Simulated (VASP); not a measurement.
# ZnS (P6_3mc) in VASP: electric field gradients with HSE06

Aim: the electric field gradients of ZnS with HSE06.

All numbers are computed with VASP 6.6.1; they aren't measurements. Logs are shortened: lines on timing, memory, paths and dates and some standing lists are left out, and cuts for length are marked.

## Step 1: The cell of the first run

It takes space group P6_3mc (No. 186, hexagonal). Conventional cell: a = 3.811 Å, b = 3.811 Å, c = 6.234 Å, α = 90.00°, β = 90.00°, γ = 120.00°. Zn (site symmetry 3m) has 4 S at 2.33 to 2.34 Å within 3.1 Å. S (site symmetry 3m) has 4 Zn at 2.33 to 2.34 Å within 3.1 Å.

## Step 2: Electric field gradients, HSE06

File POSCAR:

```
ZnS
1.0
    3.8110000000      0.0000000000      0.0000000000
   -1.9055000000      3.3004228138      0.0000000000
    0.0000000000      0.0000000000      6.2340000000
Zn S
2 2
Direct
    0.6666666667      0.3333333333      0.5050537036
    0.3333333333      0.6666666667      0.0050537036
    0.6666666667      0.3333333333      0.8799462964
    0.3333333333      0.6666666667      0.3799462964
```

File INCAR.step1:

```
  PREC = Accurate
  ENCUT = 520
  ISMEAR = 0
  SIGMA = 0.01
  LREAL = False
  LASPH = True
  NELM = 60
  ALGO = Normal
  ISIF = 2
  LWAVE = True
  LCHARG = False
  GGA = PE
  EDIFF = 1E-5
  NBANDS = 26
  LUSENCCL = False
```

File INCAR.step2:

```
  PREC = Accurate
  ENCUT = 520
  EDIFF = 1E-8
  ISMEAR = 0
  SIGMA = 0.01
  LREAL = False
  LASPH = True
  NELM = 60
  ALGO = Normal
  ISIF = 2
  LWAVE = False
  LCHARG = False
  GGA = PE
  LHFCALC = True
  HFSCREEN = 0.2079
  PRECFOCK = Normal
  LEFG = True
  ISTART = 1
  NBANDS = 26
  LUSENCCL = False
```

File KPOINTS:

```
Automatic mesh
0
Gamma
  4 4 3
```

Potentials or basis: VASP PAW PBE potentials, release 64 (Zn, S).

Launch:

```sh
$ cat potpaw_PBE.64/Zn/POTCAR potpaw_PBE.64/S/POTCAR > POTCAR
$ cp INCAR.step1 INCAR
$ mpirun -np 1 vasp_std > vasp.out
$ cp INCAR.step2 INCAR
$ mpirun -np 1 vasp_std > vasp.out
```

OUTCAR:

```text
PREC = Accurate
   ENCUT = 520
   EDIFF = 1E-8
   ISMEAR = 0
   LREAL = False
   LASPH = True
   NELM = 60
   ISIF = 2
   GGA = PE
   LHFCALC = True
   HFSCREEN = 0.2079
   PRECFOCK = Normal
   ISTART = 1

 ion  position               nearest neighbor table
   1  0.667  0.333  0.505-   4 2.33   4 2.33   4 2.33   3 2.34
   2  0.333  0.667  0.005-   3 2.33   3 2.33   3 2.33   4 2.34
   3  0.667  0.333  0.880-   2 2.33   2 2.33   2 2.33   1 2.34
   4  0.333  0.667  0.380-   1 2.33   1 2.33   1 2.33   2 2.34

  LATTYP: Found a hexagonal cell.
 ALAT       =     3.8110000000
 C/A-ratio  =     1.6357911309

  Lattice vectors:

 A1 = (   3.8110000000,   0.0000000000,   0.0000000000)
 A2 = (  -1.9055000000,   3.3004228138,   0.0000000000)
 A3 = (   0.0000000000,   0.0000000000,   6.2340000000)

Analysis of symmetry for initial positions (statically):
=====================================================================
 Subroutine PRICEL returns:
 Original cell was already a primitive cell.

 Routine SETGRP: Setting up the symmetry group for a
 hexagonal supercell.

 Subroutine GETGRP returns: Found 12 space group operations
 (whereof  6 operations were pure point group operations)
 out of a pool of 24 trial point group operations.

The static configuration has the point symmetry C_3v.
 The point group associated with its full space group is C_6v.

Analysis of symmetry for dynamics (positions and initial velocities):
=====================================================================
 Subroutine PRICEL returns:
 Original cell was already a primitive cell.

 Routine SETGRP: Setting up the symmetry group for a
 hexagonal supercell.

 Subroutine GETGRP returns: Found 12 space group operations
 (whereof  6 operations were pure point group operations)
 out of a pool of 24 trial point group operations.

The dynamic configuration has the point symmetry C_3v.
 The point group associated with its full space group is C_6v.

 Subroutine INISYM returns: Found 12 space group operations
 (whereof  6 operations are pure point group operations),
 and found     1 'primitive' translations

----------------------------------------------------------------------------------------

                                     Primitive cell

  volume of cell :      78.4107

  direct lattice vectors                    reciprocal lattice vectors
     3.811000000  0.000000000  0.000000000     0.262398321  0.151495741 -0.000000000
    -1.905500000  3.300422814  0.000000000     0.000000000  0.302991482  0.000000000
     0.000000000  0.000000000  6.234000000     0.000000000 -0.000000000  0.160410651

  length of vectors
     3.811000000  3.811000000  6.234000000     0.302991482  0.302991482  0.160410651

  position of ions in fractional coordinates (direct lattice)
     0.666666667  0.333333333  0.505053704
     0.333333333  0.666666667  0.005053704
     0.666666667  0.333333333  0.879946296
     0.333333333  0.666666667  0.379946296

  ion indices of the primitive-cell ions
   primitive index   ion index
                 1           1
                 2           2
                 3           3
                 4           4

----------------------------------------------------------------------------------------

 KPOINTS: Automatic mesh

Automatic generation of k-mesh.
 Grid dimensions read from file:
 generate k-points for:    4    4    3

 Generating k-lattice:

  Cartesian coordinates                     Fractional coordinates (reciprocal lattice)
     0.065599580  0.037873935 -0.000000000     0.250000000  0.000000000  0.000000000
     0.000000000  0.075747871  0.000000000     0.000000000  0.250000000  0.000000000
     0.000000000 -0.000000000  0.053470217     0.000000000  0.000000000  0.333333333

  Length of vectors
     0.075747871  0.075747871  0.053470217

  Shift w.r.t. Gamma in fractional coordinates (k-lattice)
     0.000000000  0.000000000  0.000000000

 Subroutine IBZKPT returns following result:
 ===========================================

 Found      8 irreducible k-points:

 Following reciprocal coordinates:
            Coordinates               Weight
  0.000000  0.000000  0.000000      1.000000
  0.250000  0.000000  0.000000      6.000000
  0.500000  0.000000  0.000000      3.000000
  0.250000  0.250000  0.000000      6.000000
  0.000000  0.000000  0.333333      2.000000
  0.250000  0.000000  0.333333     12.000000
  0.500000  0.000000  0.333333      6.000000
  0.250000  0.250000  0.333333     12.000000
   k-points           NKPTS =      8   k-points in BZ     NKDIM =     48   number of bands    NBANDS=     26
   number of dos      NEDOS =    301   number of ions     NIONS =      4
   total plane-waves  NPLWV =  37632
   dimension x,y,z NGX =    28 NGY =   28 NGZ =   48
   dimension x,y,z NGXF=    56 NGYF=   56 NGZF=   96
   ions per type =               2   2
   NGX,Y,Z   is equivalent  to a cutoff of  12.21, 12.21, 12.80 a.u.
   NGXF,Y,Z  is equivalent  to a cutoff of  24.43, 24.43, 25.60 a.u.
 SYSTEM =  unknown system
   PREC   = accura    normal or accurate (medium, high low for compatibility)
   ISTART =      1    job   : 0-new  1-cont  2-samecut
   ICHARG =      0    charge: 1-file 2-atom 10-const
   ISPIN  =      1    spin polarized calculation?
   LNONCOLLINEAR =      F non collinear calculations
   LSORBIT =      F    spin-orbit coupling
   LASPH  =      T    aspherical Exc in radial PAW
   ENCUT  =  520.0 eV  38.22 Ry    6.18 a.u.   7.09  7.09 11.59*2*pi/ulx,y,z
   NELM   =     60;   NELMIN=  2; NELMDL=  0     # of ELM steps
   EDIFF  = 0.1E-07   stopping-criterion for ELM
   LREAL  =      F    real-space projection
   EDIFFG = 0.1E-06   stopping-criterion for IOM
   NSW    =      0    number of steps for IOM
   IBRION =     -1    ionic relax: 0-MD 1-quasi-New 2-CG
   NFREE  =      0    steps in history (QN), initial steepest desc. (CG)
   ISIF   =      2    stress and relaxation
   ISYM   =      3    0-nonsym 1-usesym 2-fastsym
   POTIM  = 0.5000    time-step for ionic-motion
   TEBEG  =    0.0;   TEEND  =   0.0 temperature during run
   PSTRESS=    0.0 pullay stress
   NELECT =      36.0000    total number of electrons
   NUPDOWN=      -1.0000    fix difference up-down
   EMIN   =  10.00;   EMAX   =-10.00  energy-range for DOS
   EFERMI =   0.00;   METHOD = LEGACY
   ISMEAR =     0;   SIGMA  =   0.01  broadening in eV -4-tet -1-fermi 0-gaus
   EFERMI_NEDOS =   21; number of points for ismear=-14 and -15
   IALGO  =     38    algorithm
   IMIX   =      1    mixing-type and parameters
     AMIX     =   0.40;   BMIX     =  1.00
     AMIX_MAG =   1.60;   BMIX_MAG =  1.00
  volume/ion in A,a.u.               =      19.60       132.29
  Fermi-wavevector in a.u.,A,eV,Ry     =   1.262943  2.386617 21.701647  1.595026
  Thomas-Fermi vector in A             =   2.396326
   LORBIT       =      0    0 simple, 1 ext, 2 COOP (PROOUT), +10 PAW based schemes
   GGA     = PE    functional components
   LHFCALC =     T    Hartree Fock is set to
   PRECFOCK=normal    Normal, Fast or Accurate (Low or Medium for compatibility)
   ENCUT4O =  -1.0   cutoff for four orbital integrals eV
   NKREDX  =     1    reduce k-point grid by
   NKREDY  =     1    reduce k-point grid by
   NKREDZ  =     1    reduce k-point grid by
   AEXX    =    0.2500 exact exchange contribution
   HFSCREEN=    0.2079 screening length (either q_TF or 0.3 A-1)
   HFSCREENC=   0.2079 screening length for correlation (either q_TF or 0.3 A-1)
   ENCUTFOCK=  -1.0 apply spherical cutoff to Coloumb kernel
   IVDW    =     0    specifies the selected vdW correction
   LEPSILON=     F    determine dielectric tensor
   LRPA    =     F    only Hartree local field effects (RPA)
 non-spin polarized calculation
 Gauss-broadening in eV      SIGMA  =   0.01
  energy-cutoff  :      520.00
  volume of cell :       78.41
 maximum number of plane-waves:      2128
  NGX = 24; NGY = 24; NGZ = 36

 number of electron      35.9999996 magnetization

 Free energy of the ion-electron system (eV)
  ---------------------------------------------------
  ext. energy  EPLUGINS =         0.00000000
  ---------------------------------------------------
  free energy    TOTEN  =       -16.69738303 eV

  energy without entropy =      -16.69738303  energy(sigma->0) =      -16.69738303

 E-fermi :   1.5715     XC(G=0):  -7.9861

 val. band max:        1.4627013442   @ k =   0.0000   0.0000   0.0000
 cond. band min:       4.9100474581   @ k =   0.0000   0.0000   0.0000
 fundamental gap:      3.4473461139
 Fermi energy:         1.5714632186

 k-point     1 :       0.0000    0.0000    0.0000
  band No.  band energies     occupation
      1     -12.9245      2.00000
      2     -11.9150      2.00000
      3      -6.4157      2.00000
      4      -6.4033      2.00000
      5      -6.4033      2.00000
      6      -6.3248      2.00000
[... 18 lines left out ...]
     25      10.5095      0.00000
     26      12.1680      0.00000

 k-point     2 :       0.2500    0.0000    0.0000
  band No.  band energies     occupation
      1     -12.5080      2.00000
      2     -11.7129      2.00000
      3      -6.3715      2.00000
      4      -6.3422      2.00000
      5      -6.3357      2.00000
      6      -6.2409      2.00000
[... 18 lines left out ...]
     25      11.3490      0.00000
     26      11.7044      0.00000

 k-point     3 :       0.5000    0.0000    0.0000
  band No.  band energies     occupation
      1     -11.9351      2.00000
      2     -11.5911      2.00000
      3      -6.3463      2.00000
      4      -6.3036      2.00000
      5      -6.1552      2.00000
      6      -6.1390      2.00000
[... 18 lines left out ...]
     25      11.8271      0.00000
     26      14.4135      0.00000

 k-point     4 :       0.2500    0.2500    0.0000
  band No.  band energies     occupation
      1     -11.9542      2.00000
      2     -11.5825      2.00000
      3      -6.3537      2.00000
      4      -6.2652      2.00000
      5      -6.1770      2.00000
      6      -6.1452      2.00000
[... 18 lines left out ...]
     25      11.4189      0.00000
     26      12.4512      0.00000

 k-point     5 :       0.0000    0.0000    0.3333
  band No.  band energies     occupation
      1     -12.7004      2.00000
      2     -12.1991      2.00000
      3      -6.3888      2.00000
      4      -6.3886      2.00000
      5      -6.3886      2.00000
      6      -6.3495      2.00000
[... 18 lines left out ...]
     25       9.9056      0.00000
     26      10.7038      0.00000

 k-point     6 :       0.2500    0.0000    0.3333
  band No.  band energies     occupation
      1     -12.3223      2.00000
      2     -11.9250      2.00000
      3      -6.3606      2.00000
      4      -6.3341      2.00000
      5      -6.3163      2.00000
      6      -6.2592      2.00000
[... 18 lines left out ...]
     25      11.0634      0.00000
     26      11.5390      0.00000

 k-point     7 :       0.5000    0.0000    0.3333
  band No.  band energies     occupation
      1     -11.8411      2.00000
      2     -11.6678      2.00000
      3      -6.3507      2.00000
      4      -6.2717      2.00000
      5      -6.2604      2.00000
      6      -6.1731      2.00000
[... 18 lines left out ...]
     25      12.8062      0.00000
     26      12.9974      0.00000

 k-point     8 :       0.2500    0.2500    0.3333
  band No.  band energies     occupation
      1     -11.8542      2.00000
      2     -11.6671      2.00000
      3      -6.3066      2.00000
      4      -6.2847      2.00000
      5      -6.2210      2.00000
      6      -6.1850      2.00000
[... 18 lines left out ...]
     25      11.3090      0.00000
     26      12.0336      0.00000

------------------------ aborting loop because EDIFF is reached ----------------------------------------

  FORCE on cell =-STRESS in cart. coord.  units (eV):
  Direction    XX          YY          ZZ          XY          YZ          ZX
  --------------------------------------------------------------------------------------
  -------------------------------------------------------------------------------------
  Total        0.8499656      0.8499656      0.7722898      0.0000000     -0.0000000      0.0000000
  in kB       17.3674716     17.3674716     15.7803101      0.0000000     -0.0000000      0.0000000
  external PRESSURE =      16.8384178 kB  Pullay stress =       0.0000000 kB

 VOLUME and BASIS-vectors are now :
 -----------------------------------------------------------------------------
  energy-cutoff  :      520.00
  volume of cell :       78.41
      direct lattice vectors                 reciprocal lattice vectors
     3.811000000  0.000000000  0.000000000     0.262398321  0.151495741 -0.000000000
    -1.905500000  3.300422814  0.000000000     0.000000000  0.302991482  0.000000000
     0.000000000  0.000000000  6.234000000     0.000000000 -0.000000000  0.160410651

 POSITION                                       TOTAL-FORCE (eV/Angst)
 -----------------------------------------------------------------------------------
      1.90550      1.10014      3.14850        -0.000000      0.000000      0.007648
     -0.00000      2.20028      0.03150         0.000000     -0.000000      0.007648
      1.90550      1.10014      5.48559         0.000000     -0.000000     -0.007648
     -0.00000      2.20028      2.36859        -0.000000      0.000000     -0.007648
 -----------------------------------------------------------------------------------
    total drift:                               -0.000000     -0.000001      0.000595

  FREE ENERGIE OF THE ION-ELECTRON SYSTEM (eV)
  ---------------------------------------------------
  free  energy   TOTEN  =       -16.6973830299 eV

  energy  without entropy=      -16.6973830299  energy(sigma->0) =      -16.69738303

 Electric field gradients (V/A^2)
---------------------------------------------------------------------
 ion       V_xx      V_yy      V_zz      V_xy      V_xz      V_yz
---------------------------------------------------------------------
   1      -0.612    -0.606     1.218     0.006    -0.000     0.000
   2      -0.612    -0.606     1.218     0.006     0.000    -0.000
   3      -2.526    -2.527     5.053    -0.000     0.000    -0.000
   4      -2.526    -2.527     5.053    -0.000    -0.000     0.000
---------------------------------------------------------------------

 Electric field gradients after diagonalization (V/A^2)
 (convention: |V_zz| > |V_xx| > |V_yy|)
----------------------------------------------------------------------
 ion       V_xx      V_yy      V_zz     asymmetry (V_yy - V_xx)/ V_zz
----------------------------------------------------------------------
   1      -0.616    -0.602     1.218       0.011
   2      -0.616    -0.602     1.218       0.011
   3      -2.527    -2.526     5.053       0.000
   4      -2.527    -2.526     5.053       0.000
----------------------------------------------------------------------

           NMR quadrupolar parameters

 Cq : quadrupolar parameter    Cq=e*Q*V_zz/h
 eta: asymmetry parameters     (V_yy - V_xx)/ V_zz
 Q  : nuclear electric quadrupole moment in mb (millibarn)
----------------------------------------------------------------------
 ion       Cq(MHz)       eta       Q (mb)
----------------------------------------------------------------------
   1       0.003       0.011       1.000
   2       0.003       0.011       1.000
   3       0.012       0.000       1.000
   4       0.012       0.000       1.000
----------------------------------------------------------------------
```

Run time: 20 min. Hardware: 1 × NVIDIA H100 80GB with 1 thread of AMD EPYC 7R13 (Zen 3), shared host; peak memory 1.2 GiB.

What came out:

* Free energy: -16.6974 eV
* Pressure: 1.7 GPa
* Largest force: 0.008 eV/Å
* Band gap on the k mesh: 3.45 eV
* Largest electric field gradient by atom: Zn +1.2; S +5.1 V/Å²

Forces in eV/Å, atoms in the order of the input:
```
Zn   0.000  0.000  0.008
Zn   0.000  0.000  0.008
S    0.000  0.000 -0.008
S    0.000  0.000 -0.008
```

Electric field gradients, principal values (V/Å²):
| atom | least | middle | greatest (by size) |
| --- | --- | --- | --- |
| 1 Zn | -0.602 | -0.616 | 1.218 |
| 2 Zn | -0.602 | -0.616 | 1.218 |
| 3 S | -2.526 | -2.527 | 5.053 |
| 4 S | -2.526 | -2.527 | 5.053 |

Caveat: the k points lie up to 0.48 Å⁻¹ apart; without QUAD_EFG the Cq values of the log hold for a quadrupole moment of 1 mb, not for the nuclei; the PAW data sets were made with another functional, which shifts forces and pressure a little.
